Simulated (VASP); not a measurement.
Input of a VASP 6.6.1 run:

INCAR

```
PREC = Accurate
ENCUT = 520
EDIFF = 1E-6
ISMEAR = 0
SIGMA = 0.023
LREAL = F
LASPH = T
NELM = 80
ALGO = Fast
ISIF = 2
LWAVE = F
LCHARG = T
GGA = PE
LELF = T
LVHAR = T
```

The input KPOINTS:

```
regular mesh
0
Gamma
  8 8 8
```

Contents of POSCAR:

```
LuAs
1.0
    0.0000000000      2.8381907470      2.8381907470
    2.8381907470      0.0000000000      2.8381907470
    2.8381907470      2.8381907470      0.0000000000
Lu As
1 1
Direct
    0.5000000000      0.5000000000      0.5000000000
    0.0000000000      0.0000000000      0.0000000000
```

Potentials or basis: VASP PAW PBE potentials, release 64 (Lu, As).

The run is started by

```sh
$ cat potpaw_PBE.64/Lu/POTCAR potpaw_PBE.64/As/POTCAR > POTCAR
$ mpirun -np 1 vasp_std > vasp.out
```

Question: Estimate the pressure.

Answer: 1.2 GPa.

Question: What does it give for the band gap on the k mesh?

Answer: None (metal or under the smearing width).

The run has no spin-orbit coupling, so splittings on Lu are missing.

Run time: the PBE single point behind this (2 atoms in its input) took 1.7 min on one MPI rank of AMD EPYC 7R43 (Zen 3). The host was shared with other jobs.
